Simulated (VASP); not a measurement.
# Si (I4_1/amd) in VASP: a series of runs

The runs below take Si through single point, with r2SCAN.

Program: VASP 6.6.1. These are calculated values, not measurements. Logs are shortened: lines on timing, memory, paths and dates and some standing lists are left out, and cuts for length are marked.

## Step 1: The cell of the first run

Symmetry: I4_1/amd, No. 141, tetragonal system. The conventional cell has a = 4.613 Å, b = 4.613 Å, c = 2.586 Å, α = 90.00°, β = 90.00°, γ = 90.00°. Within 3.2 Å of Si (site symmetry -4m2) lie 10 Si at 2.40 to 3.01 Å.

## Step 2: Single point, r2SCAN

POSCAR reads:

```
Si
1.0
   -2.3063699100      2.3063699100      1.2928282861
    2.3063699100     -2.3063699100      1.2928282861
    2.3063699100      2.3063699100     -1.2928282861
Si
2
Direct
    0.2500000000      0.7500000000      0.5000000000
    0.5000000000      0.5000000000      0.0000000000
```

INCAR.step1 reads:

```
SYSTEM = Si
PREC     = Accurate       ! precision mode
ENCUT    = 520            ! plane-wave cutoff, eV
ISMEAR   = 1              ! smearing method
SIGMA    = 0.1            ! smearing width, eV
LREAL    = .False.        ! projectors in reciprocal space
LASPH    = .True.         ! aspherical terms in the spheres
NELM     = 80             ! most SCF steps
NBANDS   = 11             ! bands
GGA      = PE             ! functional
ALGO     = Normal         ! electronic algorithm
EDIFF    = 1E-4           ! SCF threshold, eV
LWAVE    = .True.         ! write WAVECAR
LCHARG   = .False.        ! write CHGCAR
```

INCAR.step2 reads:

```
SYSTEM = Si
PREC     = Accurate       ! precision mode
ENCUT    = 520            ! plane-wave cutoff, eV
EDIFF    = 1E-7           ! SCF threshold, eV
ISMEAR   = 1              ! smearing method
SIGMA    = 0.1            ! smearing width, eV
LREAL    = .False.        ! projectors in reciprocal space
LASPH    = .True.         ! aspherical terms in the spheres
NELM     = 80             ! most SCF steps
ALGO     = Normal         ! electronic algorithm
ISIF     = 2              ! what is computed and relaxed
LWAVE    = .False.        ! write WAVECAR
LCHARG   = .True.         ! write CHGCAR
METAGGA  = R2SCAN         ! meta-GGA
LMIXTAU  = .True.       
LELF     = .True.         ! ELF
LVHAR    = .True.       
NBANDS   = 11             ! bands
ISTART   = 1
```

KPOINTS reads:

```
Automatic mesh
0
Gamma
  12 12 12
  0 0 0
```

Potentials or basis: VASP PAW PBE potentials, release 64 (Si).

The run is started by

```bash
$ cat potpaw_PBE.64/Si/POTCAR > POTCAR
$ cp INCAR.step1 INCAR
$ mpirun -np 1 vasp_std > vasp.out
$ cp INCAR.step2 INCAR
$ mpirun -np 1 vasp_std > vasp.out
```

OUTCAR:

```text
SYSTEM = Si
   PREC = Accurate
   ENCUT = 520
   EDIFF = 1E-7
   ISMEAR = 1
   LREAL = .False.
   LASPH = .True.
   NELM = 80
   ISIF = 2
   METAGGA = R2SCAN
   ISTART = 1

 ion  position               nearest neighbor table
   1  0.250  0.750  0.500-   2 2.40   2 2.40   2 2.40   2 2.40   2 3.01   2 3.01   2 3.01   2 3.01

   2  0.500  0.500  0.000-   1 2.40   1 2.40   1 2.40   1 2.40   1 3.01   1 3.01   1 3.01   1 3.01

  LATTYP: Found a body centered tetragonal cell.
 ALAT       =     4.6127398200
 C/A-ratio  =     0.5605468058

  Lattice vectors:

 A1 = (  -2.3063699100,   2.3063699100,   1.2928282861)
 A2 = (   2.3063699100,  -2.3063699100,   1.2928282861)
 A3 = (   2.3063699100,   2.3063699100,  -1.2928282861)

Analysis of symmetry for initial positions (statically):
=====================================================================
 Subroutine PRICEL returns:
 Original cell was already a primitive cell.

 Routine SETGRP: Setting up the symmetry group for a
 body centered tetragonal supercell.

 Subroutine GETGRP returns: Found 16 space group operations
 (whereof  8 operations were pure point group operations)
 out of a pool of 16 trial point group operations.

The static configuration has the point symmetry D_2d.
 The point group associated with its full space group is D_4h.

Analysis of symmetry for dynamics (positions and initial velocities):
=====================================================================
 Subroutine PRICEL returns:
 Original cell was already a primitive cell.

 Routine SETGRP: Setting up the symmetry group for a
 body centered tetragonal supercell.

 Subroutine GETGRP returns: Found 16 space group operations
 (whereof  8 operations were pure point group operations)
 out of a pool of 16 trial point group operations.

The dynamic configuration has the point symmetry D_2d.
 The point group associated with its full space group is D_4h.

 Subroutine INISYM returns: Found 16 space group operations
 (whereof  8 operations are pure point group operations),
 and found     1 'primitive' translations

----------------------------------------------------------------------------------------

                                     Primitive cell

  volume of cell :      27.5080

  direct lattice vectors                    reciprocal lattice vectors
    -2.306369910  2.306369910  1.292828286     0.000000000  0.216790896  0.386748964
     2.306369910 -2.306369910  1.292828286     0.216790896  0.000000000  0.386748964
     2.306369910  2.306369910 -1.292828286     0.216790896  0.216790896  0.000000000

  length of vectors
     3.508573685  3.508573685  3.508573685     0.443365598  0.443365598  0.306588626

  position of ions in fractional coordinates (direct lattice)
     0.250000000  0.750000000  0.500000000
     0.500000000  0.500000000  0.000000000

  ion indices of the primitive-cell ions
   primitive index   ion index
                 1           1
                 2           2

----------------------------------------------------------------------------------------

 KPOINTS: Automatic mesh

Automatic generation of k-mesh.
 Grid dimensions read from file:
 generate k-points for:   12   12   12

 Generating k-lattice:

  Cartesian coordinates                     Fractional coordinates (reciprocal lattice)
     0.000000000  0.018065908  0.032229080     0.083333333  0.000000000  0.000000000
     0.018065908  0.000000000  0.032229080     0.000000000  0.083333333  0.000000000
     0.018065908  0.018065908  0.000000000     0.000000000  0.000000000  0.083333333

  Length of vectors
     0.036947133  0.036947133  0.025549052

  Shift w.r.t. Gamma in fractional coordinates (k-lattice)
     0.000000000  0.000000000  0.000000000

 Subroutine IBZKPT returns following result:
 ===========================================

 Found    163 irreducible k-points:

 Following reciprocal coordinates:
            Coordinates               Weight
  0.000000  0.000000  0.000000      1.000000
  0.083333  0.000000  0.000000      8.000000
  0.166667  0.000000  0.000000      8.000000
  0.250000  0.000000  0.000000      8.000000
  0.333333  0.000000  0.000000      8.000000
  0.416667 -0.000000  0.000000      8.000000
[... 16 lines left out ...]
  0.500000  0.166667  0.000000     16.000000
 -0.416667  0.166667  0.000000     16.000000
 [... further k-points ...]
   k-points           NKPTS =    163   k-points in BZ     NKDIM =    163   number of bands    NBANDS=     11
   number of dos      NEDOS =    301   number of ions     NIONS =      2
   total plane-waves  NPLWV =  21952
   dimension x,y,z NGX =    28 NGY =   28 NGZ =   28
   dimension x,y,z NGXF=    56 NGYF=   56 NGZF=   56
   ions per type =               2
   NGX,Y,Z   is equivalent  to a cutoff of  13.27, 13.27, 13.27 a.u.
   NGXF,Y,Z  is equivalent  to a cutoff of  26.53, 26.53, 26.53 a.u.
 SYSTEM =  Si
   PREC   = accura    normal or accurate (medium, high low for compatibility)
   ISTART =      1    job   : 0-new  1-cont  2-samecut
   ICHARG =      0    charge: 1-file 2-atom 10-const
   ISPIN  =      1    spin polarized calculation?
   LNONCOLLINEAR =      F non collinear calculations
   LSORBIT =      F    spin-orbit coupling
   LASPH  =      T    aspherical Exc in radial PAW
   ENCUT  =  520.0 eV  38.22 Ry    6.18 a.u.   6.52  6.52  6.52*2*pi/ulx,y,z
   NELM   =     80;   NELMIN=  2; NELMDL=  0     # of ELM steps
   EDIFF  = 0.1E-06   stopping-criterion for ELM
   LREAL  =      F    real-space projection
   EDIFFG = 0.1E-05   stopping-criterion for IOM
   NSW    =      0    number of steps for IOM
   IBRION =     -1    ionic relax: 0-MD 1-quasi-New 2-CG
   NFREE  =      0    steps in history (QN), initial steepest desc. (CG)
   ISIF   =      2    stress and relaxation
   ISYM   =      2    0-nonsym 1-usesym 2-fastsym
   POTIM  = 0.5000    time-step for ionic-motion
   TEBEG  =    0.0;   TEEND  =   0.0 temperature during run
   PSTRESS=    0.0 pullay stress
   NELECT =       8.0000    total number of electrons
   NUPDOWN=      -1.0000    fix difference up-down
   EMIN   =  10.00;   EMAX   =-10.00  energy-range for DOS
   EFERMI =   0.00;   METHOD = LEGACY
   ISMEAR =     1;   SIGMA  =   0.10  broadening in eV -4-tet -1-fermi 0-gaus
   EFERMI_NEDOS =   21; number of points for ismear=-14 and -15
   IALGO  =     38    algorithm
   IMIX   =      4    mixing-type and parameters
     AMIX     =   0.40;   BMIX     =  1.00
     AMIX_MAG =   1.60;   BMIX_MAG =  1.00
  volume/ion in A,a.u.               =      13.75        92.82
  Fermi-wavevector in a.u.,A,eV,Ry     =   1.084639  2.049671 16.006464  1.176442
  Thomas-Fermi vector in A             =   2.220734
   LORBIT       =      0    0 simple, 1 ext, 2 COOP (PROOUT), +10 PAW based schemes
   METAGGA = R2SCAN    functional components
   LHFCALC =     F    Hartree Fock is set to
   AEXX    =    0.0000 exact exchange contribution
   IVDW    =     0    specifies the selected vdW correction
   LEPSILON=     F    determine dielectric tensor
   LRPA    =     F    only Hartree local field effects (RPA)
 non-spin polarized calculation
 Methfessel and Paxton  Order N= 1 SIGMA  =   0.10
  energy-cutoff  :      520.00
  volume of cell :       27.51
 maximum number of plane-waves:       755
 NGX is ok and might be reduce to    28
   NGX = 13   NGY = 13   NGZ = 13

 number of electron       8.0000000 magnetization

 Free energy of the ion-electron system (eV)
  ---------------------------------------------------
  ext. energy  EPLUGINS =         0.00000000
  ---------------------------------------------------
  free energy    TOTEN  =       -16.55226832 eV

  energy without entropy =      -16.55191965  energy(sigma->0) =      -16.55215209

 E-fermi :  10.6229     XC(G=0): -11.9581

 val. band max:       10.6209693328   @ k =  -0.1667   0.1667   0.0000
 cond. band min:      10.6404320349   @ k =   0.3333   0.2500   0.0000
 fundamental gap:      0.0194627021
 Fermi energy:        10.6229231299

 k-point     1 :       0.0000    0.0000    0.0000
  band No.  band energies     occupation
      1      -4.9551      2.00000
      2       7.6611      2.00000
      3       7.6611      2.00000
      4       9.1735      2.00000
      5      11.9697     -0.00000
      6      18.7394      0.00000
      7      21.0017      0.00000
      8      21.0017      0.00000
      9      21.1678      0.00000
     10      21.5641      0.00000
     11      22.7532      0.00000

 k-point     2 :       0.0833    0.0000    0.0000
  band No.  band energies     occupation
      1      -4.7465      2.00000
      2       7.2595      2.00000
      3       7.5537      2.00000
      4       9.9088      2.00000
      5      12.4555     -0.00000
      6      17.7240      0.00000
      7      18.5503      0.00000
      8      20.4285      0.00000
      9      20.4949      0.00000
     10      21.4021      0.00000
     11      23.4462      0.00000

 k-point     3 :       0.1667    0.0000    0.0000
  band No.  band energies     occupation
      1      -4.1221      2.00000
      2       6.8137      2.00000
      3       7.3950      2.00000
      4      11.2085     -0.00000
      5      13.7110      0.00000
      6      15.2378      0.00000
      7      15.9616      0.00000
      8      18.4178      0.00000
      9      18.9446      0.00000
     10      19.8456      0.00000
     11      23.1206      0.00000

 k-point     4 :       0.2500    0.0000    0.0000
  band No.  band energies     occupation
      1      -3.0863      2.00000
      2       6.6730      2.00000
      3       7.4014      2.00000
      4      10.8142     -0.02099
      5      13.4065      0.00000
      6      14.5976      0.00000
      7      14.9023      0.00000
      8      16.7666      0.00000
      9      17.6044      0.00000
     10      18.6468      0.00000
     11      23.7916      0.00000

 k-point     5 :       0.3333    0.0000    0.0000
  band No.  band energies     occupation
      1      -1.6472      2.00000
      2       6.8052      2.00000
      3       7.6549      2.00000
      4       8.0338      2.00000
      5      11.6971     -0.00000
      6      13.5467      0.00000
      7      16.0987      0.00000
      8      16.6557      0.00000
      9      17.9833      0.00000
     10      18.4327      0.00000
     11      24.9055      0.00000
[... 211 lines left out ...]
 k-point    21 :       0.3333    0.1667    0.0000
  band No.  band energies     occupation
      1       1.6060      2.00000
      2       3.9520      2.00000
      3       6.1076      2.00000
      4       8.0278      2.00000
      5      10.7208     -0.04567
      6      12.7718      0.00000
      7      14.2151      0.00000
      8      17.8511      0.00000
      9      19.6509      0.00000
     10      22.7060      0.00000
     11      24.1516      0.00000

 k-point    22 :       0.4167    0.1667    0.0000
  band No.  band energies     occupation
      1       1.5091      2.00000
      2       4.0054      2.00000
      3       4.9947      2.00000
      4       8.5781      2.00000
      5      10.3239      2.00020
      6      13.0523      0.00000
      7      14.9226      0.00000
      8      19.0806      0.00000
      9      20.6492      0.00000
     10      22.4697      0.00000
     11      24.8040      0.00000

 k-point    23 :       0.5000    0.1667    0.0000
  band No.  band energies     occupation
      1      -0.4814      2.00000
      2       4.0445      2.00000
      3       6.8211      2.00000
      4       8.3872      2.00000
      5      11.1502     -0.00000
      6      13.6807      0.00000
      7      16.0621      0.00000
      8      18.1397      0.00000
      9      20.1842      0.00000
     10      22.9774      0.00000
     11      23.0241      0.00000

 k-point    24 :      -0.4167    0.1667    0.0000
  band No.  band energies     occupation
      1      -2.1045      2.00000
      2       3.6200      2.00000
      3       7.9588      2.00000
      4       9.8771      2.00000
      5      12.5468     -0.00000
      6      14.7595      0.00000
      7      15.4277      0.00000
      8      18.2549      0.00000
      9      19.8375      0.00000
     10      21.0223      0.00000
     11      22.6511      0.00000

 [... further k-points ...]
[... 5 lines left out ...]
  --------------------------------------------------------------------------------------
  -------------------------------------------------------------------------------------
  Total        2.7824283      2.7824283      1.9802288      0.0000000     -0.0000000      0.0000000
  in kB      162.0599867    162.0599867    115.3366095      0.0000000     -0.0000000      0.0000000
  external PRESSURE =     146.4855276 kB  Pullay stress =       0.0000000 kB

 VOLUME and BASIS-vectors are now :
 -----------------------------------------------------------------------------
  energy-cutoff  :      520.00
  volume of cell :       27.51
      direct lattice vectors                 reciprocal lattice vectors
    -2.306369910  2.306369910  1.292828286     0.000000000  0.216790896  0.386748964
     2.306369910 -2.306369910  1.292828286     0.216790896  0.000000000  0.386748964
     2.306369910  2.306369910 -1.292828286     0.216790896  0.216790896  0.000000000

 POSITION                                       TOTAL-FORCE (eV/Angst)
 -----------------------------------------------------------------------------------
      2.30637      0.00000      0.64641         0.000000     -0.000000     -0.000000
      0.00000      0.00000      1.29283        -0.000000      0.000000      0.000000
 -----------------------------------------------------------------------------------
    total drift:                                0.000000      0.000000      0.000000

  FREE ENERGIE OF THE ION-ELECTRON SYSTEM (eV)
  ---------------------------------------------------
  free  energy   TOTEN  =       -16.5522683159 eV

  energy  without entropy=      -16.5519196490  energy(sigma->0) =      -16.55215209
```

It took 99 s on 1 thread of Intel Xeon 6975P-C (Granite Rapids), shared host; peak memory 0.17 GiB.

What came out:

```
Free energy            : -16.5523 eV
Pressure               : 14.6 GPa
Band gap on the k mesh : zero (band 4 reaches 13.34 eV, above the bottom of band 5 at 5.26 eV)
```

Stress tensor (GPa, compression positive):
```
16.21  0.00  0.00
 0.00 16.21  0.00
 0.00  0.00 11.53
```

Levels at points of the mesh, in eV from the Fermi level:
```tsv
k point	band 2	band 3	band 4	band 5	band 6	band 7
(0.00, 0.00, 0.00)	-2.96	-2.96	-1.45	1.35	8.12	10.38
(0.50, 0.00, 0.00)	-7.92	-2.53	-2.24	-1.41	0.78	5.27
(0.50, 0.50, 0.00)	-12.03	0.23	0.23	3.12	3.12	9.30
(0.50, 0.50, 0.50)	-9.09	-7.94	-7.94	6.04	6.04	15.49
```

Caveat: the PAW data sets were made with another functional, which shifts forces and pressure a little.

## Step 3: Single point, r2SCAN

This run uses another cell than the first one, of 14.15 Å³/atom, 1.029 times its volume.

POSCAR reads:

```
Si
1.0
   -2.3284417766      2.3284417766      1.3052006004
    2.3284417766     -2.3284417766      1.3052006004
    2.3284417766      2.3284417766     -1.3052006004
Si
2
Direct
    0.2500000000      0.7500000000      0.5000000000
    0.5000000000      0.5000000000      0.0000000000
```

INCAR.step1 reads:

```
PREC = Accurate
ENCUT = 520
ISMEAR = 1
SIGMA = 0.1
LREAL = False
LASPH = True
NELM = 100
NBANDS = 11
GGA = PE
ALGO = Normal
EDIFF = 1E-4
LWAVE = True
LCHARG = False
```

INCAR.step2 reads:

```
PREC = Accurate
ENCUT = 520
EDIFF = 1E-6
ISMEAR = 1
SIGMA = 0.1
LREAL = False
LASPH = True
NELM = 100
ALGO = Normal
ISIF = 2
LWAVE = False
LCHARG = False
METAGGA = R2SCAN
LMIXTAU = True
NBANDS = 11
ISTART = 1
```

KPOINTS reads:

```
Automatic mesh
0
Gamma
  12 12 12
```

Potentials or basis: VASP PAW PBE potentials, release 64 (Si).

The run is started by

```bash
$ cat potpaw_PBE.64/Si/POTCAR > POTCAR
$ cp INCAR.step1 INCAR
$ mpirun -np 1 vasp_std > vasp.out
$ cp INCAR.step2 INCAR
$ mpirun -np 1 vasp_std > vasp.out
```

Wall time 80 s (1 thread of Intel Xeon 6975P-C (Granite Rapids), shared host); peak memory 0.17 GiB.

The run converged. Its results:

```yaml
Free_energy: -16.6133 eV
Pressure: 10.0 GPa
Band_gap_on_the_k_mesh: zero (band 4 reaches 12.85 eV, above the bottom of band 5 at 5.03 eV)
```

Stress tensor (GPa, compression positive):
```
11.23  0.00  0.00
 0.00 11.23  0.00
 0.00  0.00  7.45
```

Levels at points of the mesh, in eV from the Fermi level:
```
           k point  band 1  band 2  band 3  band 4  band 5  band 6  band 7  band 8
(0.00, 0.00, 0.00)  -15.30   -2.90   -2.90   -1.56    1.49    8.01   10.10   10.10
(0.50, 0.00, 0.00)   -8.41   -7.73   -2.49   -2.19   -1.47    0.90    5.13    5.96
(0.50, 0.50, 0.00)  -11.82  -11.82    0.24    0.24    3.07    3.07    9.07    9.07
(0.50, 0.50, 0.50)   -8.99   -8.99   -7.73   -7.73    5.95    5.95   15.02   15.02
```

Caveat: the PAW data sets were made with another functional, which shifts forces and pressure a little.

(Continued in part 2 of 2.)
